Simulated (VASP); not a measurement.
# Nb2AsC (P6_3/mmc) in VASP: notebook, part 2 of 2

VASP 6.6.1. The steps go on from the part before.

### 3 Single point, PBE

run.py

```python
from ase.calculators.vasp import Vasp
from ase.dft.bandgap import bandgap
from ase.spacegroup import crystal

atoms = crystal(
    ['Nb', 'As', 'C'],
    basis=[[0.3333333333, 0.6666666667, 0.09466616], [0.3333333333, 0.6666666667, 0.75], [0.0, 0.0, 0.0]],
    spacegroup=194,
    setting=1,
    cellpar=[3.35724168, 3.35724168, 11.93195637, 90.0, 90.0, 120.0],
    primitive_cell=True,
)
calc = Vasp(
    directory='calc',
    xc='pbe',
    pp='PBE',
    setups='minimal',
    prec='Accurate',
    encut=500,
    ediff=1e-06,
    ismear=0,
    sigma=0.05,
    lreal=False,
    lasph=True,
    nelm=100,
    algo='Normal',
    isif=2,
    lwave=False,
    lcharg=True,
    lelf=True,
    lvhar=True,
    kpts=[9, 9, 3],
    gamma=True,
    nbands=41,
)
atoms.calc = calc

print('energy (eV):', atoms.get_potential_energy())
print('free energy (eV):', atoms.get_potential_energy(force_consistent=True))
print('forces (eV/A):')
print(atoms.get_forces())
print('stress (eV/A^3, Voigt):', atoms.get_stress())
print('Fermi level (eV):', calc.get_fermi_level())
gap, top, bottom = bandgap(calc)
print('band gap (eV):', gap, 'from (spin, k, band)', top, 'to', bottom)
```

Potentials or basis: VASP PAW PBE potentials, release 64 (Nb_pv, As, C).

Launch:

```console
python run.py
```

The log of the run:

```text
energy (eV): -73.11596795
free energy (eV): -73.11829698
forces (eV/A):
[[ 0.          0.         -0.14783461]
 [-0.         -0.         -0.14783461]
 [-0.         -0.          0.14783461]
 [ 0.          0.          0.14783461]
 [-0.          0.          0.        ]
 [-0.         -0.          0.        ]
 [ 0.          0.          0.        ]
 [ 0.          0.          0.        ]]
stress (eV/A^3, Voigt): [ 0.00065062  0.00065062 -0.01223124  0.         -0.         -0.        ]
Fermi level (eV): 6.97425708
band gap (eV): 0.0 from (spin, k, band) (None, None, None) to (None, None, None)
```

OUTCAR:

```text
ENCUT = 500.000000
   EDIFF = 1.00e-06
   GGA = PE
   PREC = Accurate
   ISIF = 2
   ISMEAR = 0
   NELM = 100
   LASPH = .TRUE.
   LREAL = .FALSE.

 ion  position               nearest neighbor table
   1  0.333  0.667  0.095-   7 2.24   7 2.24   7 2.24   6 2.68   6 2.68   6 2.68   3 2.98   3 2.98
                             3 2.98
   2  0.667  0.333  0.595-   8 2.24   8 2.24   8 2.24   5 2.68   5 2.68   5 2.68   4 2.98   4 2.98
                             4 2.98
   3  0.667  0.333  0.905-   7 2.24   7 2.24   7 2.24   5 2.68   5 2.68   5 2.68   1 2.98   1 2.98
                             1 2.98
   4  0.333  0.667  0.405-   8 2.24   8 2.24   8 2.24   6 2.68   6 2.68   6 2.68   2 2.98   2 2.98
                             2 2.98
   5  0.333  0.667  0.750-   2 2.68   3 2.68   2 2.68   3 2.68   2 2.68   3 2.68
   6  0.667  0.333  0.250-   1 2.68   4 2.68   1 2.68   4 2.68   1 2.68   4 2.68
   7  0.000  0.000  0.000-   1 2.24   3 2.24   3 2.24   1 2.24   3 2.24   1 2.24
   8  0.000  0.000  0.500-   2 2.24   4 2.24   2 2.24   4 2.24   2 2.24   4 2.24

  LATTYP: Found a hexagonal cell.
 ALAT       =     3.3572416800
 C/A-ratio  =     3.5540951493

  Lattice vectors:

[... 198 lines left out ...]

 k-point     1 :       0.0000    0.0000    0.0000
  band No.  band energies     occupation
      1     -25.1490      2.00000
      2     -25.0939      2.00000
      3     -24.6087      2.00000
      4     -24.6087      2.00000
      5     -24.6047      2.00000
      6     -24.6047      2.00000
[... 1045 lines left out ...]
     40      10.0336      0.00000
     41      11.0292      0.00000

------------------------ aborting loop because EDIFF is reached ----------------------------------------

  FORCE on cell =-STRESS in cart. coord.  units (eV):
  Direction    XX          YY          ZZ          XY          YZ          ZX
  --------------------------------------------------------------------------------------
  -------------------------------------------------------------------------------------
  Total       -0.0757768     -0.0757768      1.4245499      0.0000000      0.0000000      0.0000000
  in kB       -1.0424122     -1.0424122     19.5966013      0.0000000      0.0000000      0.0000000
  external PRESSURE =       5.8372590 kB  Pullay stress =       0.0000000 kB

 VOLUME and BASIS-vectors are now :
 -----------------------------------------------------------------------------
  energy-cutoff  :      500.00
  volume of cell :      116.47
      direct lattice vectors                 reciprocal lattice vectors
     3.357241680  0.000000000  0.000000000     0.297863572  0.171971614  0.000000000
    -1.678620840  2.907456582  0.000000000     0.000000000  0.343943227  0.000000000
     0.000000000  0.000000000 11.931956370     0.000000000  0.000000000  0.083808553

 POSITION                                       TOTAL-FORCE (eV/Angst)
 -----------------------------------------------------------------------------------
     -0.00000      1.93830      1.12955         0.000000      0.000000     -0.147835
      1.67862      0.96915      7.09553        -0.000000     -0.000000     -0.147835
      1.67862      0.96915     10.80240        -0.000000     -0.000000      0.147835
     -0.00000      1.93830      4.83643         0.000000      0.000000      0.147835
     -0.00000      1.93830      8.94897        -0.000000      0.000000      0.000000
      1.67862      0.96915      2.98299        -0.000000     -0.000000      0.000000
      0.00000      0.00000      0.00000         0.000000      0.000000      0.000000
      0.00000      0.00000      5.96598         0.000000      0.000000      0.000000
 -----------------------------------------------------------------------------------
    total drift:                                0.000000     -0.000000      0.000000

  FREE ENERGIE OF THE ION-ELECTRON SYSTEM (eV)
  ---------------------------------------------------
  free  energy   TOTEN  =       -73.1182969832 eV

  energy  without entropy=      -73.1136389187  energy(sigma->0) =      -73.11596795
```

INCAR:

```text
ENCUT = 500.000000
SIGMA = 0.050000
EDIFF = 1.00e-06
ALGO = Normal
GGA = PE
PREC = Accurate
ISIF = 2
ISMEAR = 0
NBANDS = 41
NELM = 100
LASPH = .TRUE.
LCHARG = .TRUE.
LELF = .TRUE.
LVHAR = .TRUE.
LWAVE = .FALSE.
LREAL = .FALSE.
```

Run time: 68 s. Hardware: 1 thread of Intel Xeon 6975P-C (Granite Rapids), shared host; peak memory 0.26 GiB.

Results:

```
Free energy            : -73.1183 eV
Pressure               : 0.6 GPa
Largest force          : 0.148 eV/Å
Band gap on the k mesh : none (metal or under the smearing width)
```

Forces on the atoms (eV/Å):
```
Nb   0.000  0.000 -0.148
Nb   0.000  0.000 -0.148
Nb   0.000  0.000  0.148
Nb   0.000  0.000  0.148
As   0.000  0.000  0.000
As   0.000  0.000  0.000
C    0.000  0.000  0.000
C    0.000  0.000  0.000
```

Levels at points of the mesh, in eV from the Fermi level:
| k point | band 29 | band 30 | band 31 | band 32 | band 33 | band 34 |
| --- | --- | --- | --- | --- | --- | --- |
| (0.00, 0.00, 0.00) | -1.17 | -1.17 | -0.94 | 0.23 | 0.26 | 0.26 |

### 4 Single point, RPBE (volume scaled by 1.15)

Changes to run.py since step 3:

```diff
@@ -9,3 +9,3 @@
     setting=1,
-    cellpar=[3.35724168, 3.35724168, 11.93195637, 90.0, 90.0, 120.0],
+    cellpar=[3.51734703, 3.51734703, 12.50098604, 90.0, 90.0, 120.0],
     primitive_cell=True,
@@ -14,3 +14,3 @@
     directory='calc',
-    xc='pbe',
+    xc='rpbe',
     pp='PBE',
@@ -18,10 +18,10 @@
     prec='Accurate',
-    encut=500,
-    ediff=1e-06,
+    encut=450,
+    ediff=0.0001,
     ismear=0,
-    sigma=0.05,
+    sigma=0.5,
     lreal=False,
     lasph=True,
-    nelm=100,
-    algo='Normal',
+    nelm=80,
+    algo='Fast',
     isif=2,
@@ -33,3 +33,2 @@
     gamma=True,
-    nbands=41,
 )
```

Launch:

```console
python run.py
```

Run time: 91 s. Hardware: 1 thread of Intel Xeon 6975P-C (Granite Rapids), shared host; peak memory 0.26 GiB.

These settings aren't checked as converged (typed here: EDIFF = 0.0001; ENCUT = 450; ISMEAR = 0; SIGMA = 0.5): the numbers below hold their error.

Results:

| Item | Value |
| --- | --- |
| Free energy | -68.4602 eV |
| Largest force | 0.773 eV/Å |
| Band gap on the k mesh | none (metal or under the smearing width) |

Caveat: the cutoff is under 1.25 times the usual one of these potentials, so pressure, stress and relaxed cells hold a basis-set (Pulay) error; the PAW data sets were made with another functional, which shifts forces and pressure a little.

### 5 Single point, LDA

INCAR

```
PREC = Accurate
ENCUT = 500
EDIFF = 1E-6
ISMEAR = 0
SIGMA = 0.05
LREAL = F
LASPH = T
NELM = 60
ALGO = Normal
ISIF = 2
LWAVE = F
LCHARG = F
GGA = CA
```

KPOINTS

```
regular mesh
0
Gamma
  9 9 3
```

POSCAR

```
Nb2AsC
3.3572
    1.000012414244      0.000000000000      0.000000000000
   -0.500006207107      0.866036154831      0.000000000000
    0.000000000000      0.000000000000      3.554139273800
Nb As C
4 2 2
Direct
    0.3333333333      0.6666666667      0.0946661600
    0.6666666667      0.3333333333      0.5946661600
    0.6666666667      0.3333333333      0.9053338400
    0.3333333333      0.6666666667      0.4053338400
    0.3333333333      0.6666666667      0.7500000000
    0.6666666667      0.3333333333      0.2500000000
    0.0000000000      0.0000000000      0.0000000000
    0.0000000000      0.0000000000      0.5000000000
```

Potentials or basis: VASP PAW LDA potentials, release 64 (Nb_pv, As, C).

Launch:

```console
cat potpaw_LDA.64/Nb_pv/POTCAR potpaw_LDA.64/As/POTCAR potpaw_LDA.64/C/POTCAR > POTCAR
mpirun -np 1 vasp_std > vasp.out
```

Run time: 70 s. Hardware: 1 thread of Intel Xeon Platinum 8488C (Sapphire Rapids), shared host; peak memory 0.22 GiB.

The run converged. Its results:

| Property | Result |
| --- | --- |
| Free energy | -81.1096 eV |
| Pressure | -8.7 GPa |
| Largest force | 0.265 eV/Å |
| Band gap on the k mesh | none (metal or under the smearing width) |

Forces on the atoms (eV/Å):
```
Nb   0.000  0.000 -0.265
Nb   0.000  0.000 -0.265
Nb   0.000  0.000  0.265
Nb   0.000  0.000  0.265
As   0.000  0.000  0.000
As   0.000  0.000  0.000
C    0.000  0.000  0.000
C    0.000  0.000  0.000
```

Stress tensor (GPa, compression positive):
```
-9.20  0.00  0.00
 0.00 -9.20  0.00
 0.00  0.00 -7.81
```

Levels at points of the mesh, in eV from the Fermi level:
```
           k point  band 29  band 30  band 31  band 32  band 33  band 34
(0.00, 0.00, 0.00)    -1.17    -1.17    -0.95     0.21     0.27     0.27
```

### 6 For comparison

An earlier run on the cell as given: functional PBEsol; potentials or basis VASP PAW PBE potentials, release 64 (Nb_sv, As, C); cutoff 520 eV; k mesh 9 × 9 × 3; occupations fermi-dirac, width 0.05 eV; no spin polarisation.

- Pressure: -7.9 GPa
- Largest force: 0.383 eV/Å
- Band gap on the k mesh: none (metal or under the smearing width)

### 7 Summary

| level | potentials or basis | cutoff (eV) | smearing | ladder | gap on the mesh (eV) | pressure (GPa) | largest force (eV/Å) |
| --- | --- | --- | --- | --- | --- | --- | --- |
| PBE | VASP PAW PBE potentials, release 64 (Nb_pv, As, C) | 500 | gaussian 0.05 eV | - | none | 0.6 | 0.15 |
| LDA | VASP PAW LDA potentials, release 64 (Nb_pv, As, C) | 500 | gaussian 0.05 eV | - | none | -8.7 | 0.27 |
| PBEsol | VASP PAW PBE potentials, release 64 (Nb_sv, As, C) | 520 | fermi-dirac 0.05 eV | free | none | -7.9 | 0.38 |

Alike in all rows: task single point; no spin polarisation; cell as given; k mesh 9 × 9 × 3.

Caveats: the PAW data sets were made with another functional, which shifts forces and pressure a little (some runs).

Total energies depend on the potentials used, so only differences within one code and one set of settings carry meaning.
